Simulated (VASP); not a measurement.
# SrMg3 (P-6m2) in VASP: settings compared, part 2 of 2

VASP 6.6.1. The steps go on from the part before.

**3. Single point, PBE (Mg replaced by Zn, lengths x 0.945, strained and moved within the space group)**

The input, INCAR:

```
ALGO = Normal ; EDIFF = 1E-6
ENCUT = 520 ; GGA = PE
ISIF = 2 ; ISMEAR = 0
LASPH = True ; LCHARG = True
LELF = True ; LREAL = False
LVHAR = True ; LWAVE = False
NBANDS = 31 ; NELM = 100
PREC = Accurate ; SIGMA = 0.1
```

The input, KPOINTS:

```
k-points
0
Gamma
  15 15 4
```

The input, POSCAR:

```
SrZn3
1.0
    3.4522687683      0.0000000000      0.0000000000
   -1.7261343842      2.9897524541      0.0000000000
    0.0000000000      0.0000000000     10.5854441726
Sr Zn
1 3
Direct
    0.6666666700      0.3333333300      0.5000000000
    0.6666666700      0.3333333300      0.0000000000
    0.0000000000      0.0000000000      0.2281800000
    0.0000000000      0.0000000000      0.7718200000
```

Potentials or basis: VASP PAW PBE potentials, release 64 (Sr_sv, Zn).

Run with:

```sh
$ cat potpaw_PBE.64/Sr_sv/POTCAR potpaw_PBE.64/Zn/POTCAR > POTCAR
$ mpirun -np 1 vasp_std > vasp.out
```

OUTCAR:

```text
EDIFF = 1E-6
   ENCUT = 520
   GGA = PE
   ISIF = 2
   ISMEAR = 0
   LASPH = True
   LREAL = False
   NELM = 100
   PREC = Accurate

 ion  position               nearest neighbor table
   1  0.667  0.333  0.500-   3 3.50   4 3.50   3 3.50   4 3.50   3 3.50   4 3.50
   2  0.667  0.333  0.000-
   3  0.000  0.000  0.228-   1 3.50   1 3.50   1 3.50
   4  0.000  0.000  0.772-   1 3.50   1 3.50   1 3.50
[... 1017 lines left out ...]

  FORCE on cell =-STRESS in cart. coord.  units (eV):
  Direction    XX          YY          ZZ          XY          YZ          ZX
  --------------------------------------------------------------------------------------
  -------------------------------------------------------------------------------------
  Total       -0.0164397     -0.0164397     -4.8832055      0.0000000     -0.0000000     -0.0000000
  in kB       -0.2410763     -0.2410763    -71.6088440      0.0000000     -0.0000000     -0.0000000
  external PRESSURE =     -24.0303322 kB  Pullay stress =       0.0000000 kB

 VOLUME and BASIS-vectors are now :
 -----------------------------------------------------------------------------
  energy-cutoff  :      520.00
  volume of cell :      109.26
      direct lattice vectors                 reciprocal lattice vectors
     3.452268768  0.000000000  0.000000000     0.289664585  0.167237926  0.000000000
    -1.726134384  2.989752454  0.000000000     0.000000000  0.334475852  0.000000000
     0.000000000  0.000000000 10.585444173     0.000000000  0.000000000  0.094469347

 POSITION                                       TOTAL-FORCE (eV/Angst)
 -----------------------------------------------------------------------------------
      1.72613      0.99658      5.29272        -0.000000     -0.000000      0.000000
      1.72613      0.99658      0.00000        -0.000000      0.000000      0.000000
      0.00000      0.00000      2.41539         0.000000     -0.000000     -0.148028
      0.00000      0.00000      8.17006         0.000000     -0.000000      0.148028
 -----------------------------------------------------------------------------------
    total drift:                               -0.000016      0.000009     -0.000000

  FREE ENERGIE OF THE ION-ELECTRON SYSTEM (eV)
  ---------------------------------------------------
  free  energy   TOTEN  =        -3.5626970273 eV

  energy  without entropy=       -3.5485719576  energy(sigma->0) =       -3.55563449
```

OSZICAR:

```text
N       E                     dE             d eps       ncg     rms          rms(c)
DAV:   1     0.324612375593E+03    0.32461E+03   -0.21715E+04  5022   0.178E+03
DAV:   2     0.246999446192E+02   -0.29991E+03   -0.28930E+03  5071   0.381E+02
DAV:   3    -0.242394822911E+01   -0.27124E+02   -0.26572E+02  6066   0.115E+02
DAV:   4    -0.463097142031E+01   -0.22070E+01   -0.21940E+01  7855   0.184E+01
DAV:   5    -0.465719873665E+01   -0.26227E-01   -0.26215E-01  6617   0.201E+00    0.234E+01
DAV:   6    -0.376016410848E+01    0.89703E+00   -0.64193E+00  6737   0.170E+01    0.457E+00
DAV:   7    -0.356869924324E+01    0.19146E+00   -0.10102E+00  6324   0.103E+01    0.441E+00
DAV:   8    -0.356042247330E+01    0.82768E-02   -0.13218E-01  5442   0.502E+00    0.111E+00
DAV:   9    -0.356227311869E+01   -0.18506E-02   -0.36782E-02  5968   0.224E+00    0.199E-01
DAV:  10    -0.356258097731E+01   -0.30786E-03   -0.23630E-03  5774   0.705E-01    0.110E-01
DAV:  11    -0.356265789738E+01   -0.76920E-04   -0.46373E-04  6369   0.552E-01    0.412E-02
DAV:  12    -0.356269875914E+01   -0.40862E-04   -0.10944E-04  5727   0.105E-01    0.151E-02
DAV:  13    -0.356269685961E+01    0.18995E-05   -0.51189E-06  5966   0.731E-02    0.599E-03
DAV:  14    -0.356269702731E+01   -0.16770E-06   -0.62743E-06  6123   0.369E-02
   1 F= -.35626970E+01 E0= -.35556345E+01  d E =-.141251E-01
```

Wall time 4.6 min (1 thread of Intel Xeon Platinum 8259CL at 2.50GHz (Skylake/Cascade Lake), shared host); peak memory 0.4 GiB.

Results:

- Free energy: -3.5627 eV
- Pressure: -2.4 GPa
- Largest force: 0.148 eV/Å
- Band gap on the k mesh: none (metal or under the smearing width)

Forces in eV/Å, atoms in the order of the input:
```
Sr   0.000  0.000  0.000
Zn   0.000  0.000  0.000
Zn   0.000  0.000 -0.148
Zn   0.000  0.000  0.148
```

Stress tensor (GPa, compression positive):
```
-0.02  0.00  0.00
 0.00 -0.02  0.00
 0.00  0.00 -7.16
```

**4. Single point, PBE (Mg replaced by Zn, lengths x 0.945, strained and moved within the space group)**

The input, INCAR:

```
PREC = Accurate
ENCUT = 520
EDIFF = 1E-6
ISMEAR = 0
SIGMA = 0.1
LREAL = False
LASPH = True
NELM = 100
ALGO = Normal
ISIF = 2
LWAVE = False
LCHARG = True
GGA = PE
LELF = True
LVHAR = True
NBANDS = 31
```

The input, KPOINTS:

```
Automatic mesh
0
Gamma
  6 6 2
```

POSCAR is that of step 3.

Run with:

```sh
$ cat potpaw_PBE.64/Sr_sv/POTCAR potpaw_PBE.64/Zn/POTCAR > POTCAR
$ mpirun -np 1 vasp_std > vasp.out
```

Wall time 64 s (1 thread of Intel Xeon Platinum 8259CL at 2.50GHz (Skylake/Cascade Lake), shared host); peak memory 0.25 GiB.

The run converged. Its results:

```yaml
Free_energy: -3.4992 eV
Pressure: -2.1 GPa
Largest_force: 0.221 eV/Å
Band_gap_on_the_k_mesh: none (metal or under the smearing width)
```

Forces in eV/Å, atoms in the order of the input:
```
Sr   0.000  0.000  0.000
Zn   0.000  0.000  0.000
Zn   0.000  0.000 -0.221
Zn   0.000  0.000  0.221
```

Stress tensor (GPa, compression positive):
```
 0.22  0.00  0.00
 0.00  0.22  0.00
 0.00  0.00 -6.75
```

Levels at points of the mesh, in eV from the Fermi level:
| k point | band 20 | band 21 | band 22 | band 23 | band 24 | band 25 | band 26 | band 27 |
| --- | --- | --- | --- | --- | --- | --- | --- | --- |
| (0.00, 0.00, 0.00) | -6.59 | -5.42 | -4.17 | -1.12 | -0.34 | 3.11 | 3.15 | 3.15 |
| (0.50, 0.00, 0.00) | -2.86 | -2.17 | -2.03 | -0.92 | -0.80 | 0.54 | 1.23 | 1.48 |
| (0.00, 0.00, 0.50) | -6.59 | -5.82 | -3.18 | -2.51 | 0.47 | 3.15 | 3.15 | 3.17 |
| (0.50, 0.00, 0.50) | -2.85 | -2.16 | -2.07 | -0.99 | -0.45 | -0.10 | 1.22 | 2.46 |

**5. Overview**

| level | potentials or basis | cell | k mesh | gap on the mesh (eV) | pressure (GPa) | largest force (eV/Å) |
| --- | --- | --- | --- | --- | --- | --- |
| r2SCAN | VASP PAW PBE potentials, release 64 (Sr_sv, Mg) | functional r2SCAN, strained and moved within the space group | 15 × 15 × 4 | none | -1.9 | 0.03 |
| PBE | VASP PAW PBE potentials, release 64 (Sr_sv, Zn) | Mg replaced by Zn, lengths x 0.945, strained and moved within the space group | 15 × 15 × 4 | none | -2.4 | 0.15 |
| PBE | VASP PAW PBE potentials, release 64 (Sr_sv, Zn) | Mg replaced by Zn, lengths x 0.945, strained and moved within the space group | 6 × 6 × 2 | none | -2.1 | 0.22 |

Alike in all rows: task single point; no spin polarisation; cutoff (eV) 520; smearing gaussian 0.1 eV.

Caveats: the PAW data sets were made with another functional, which shifts forces and pressure a little (some runs).

Total energies depend on the potentials used, so only differences within one code and one set of settings carry meaning.
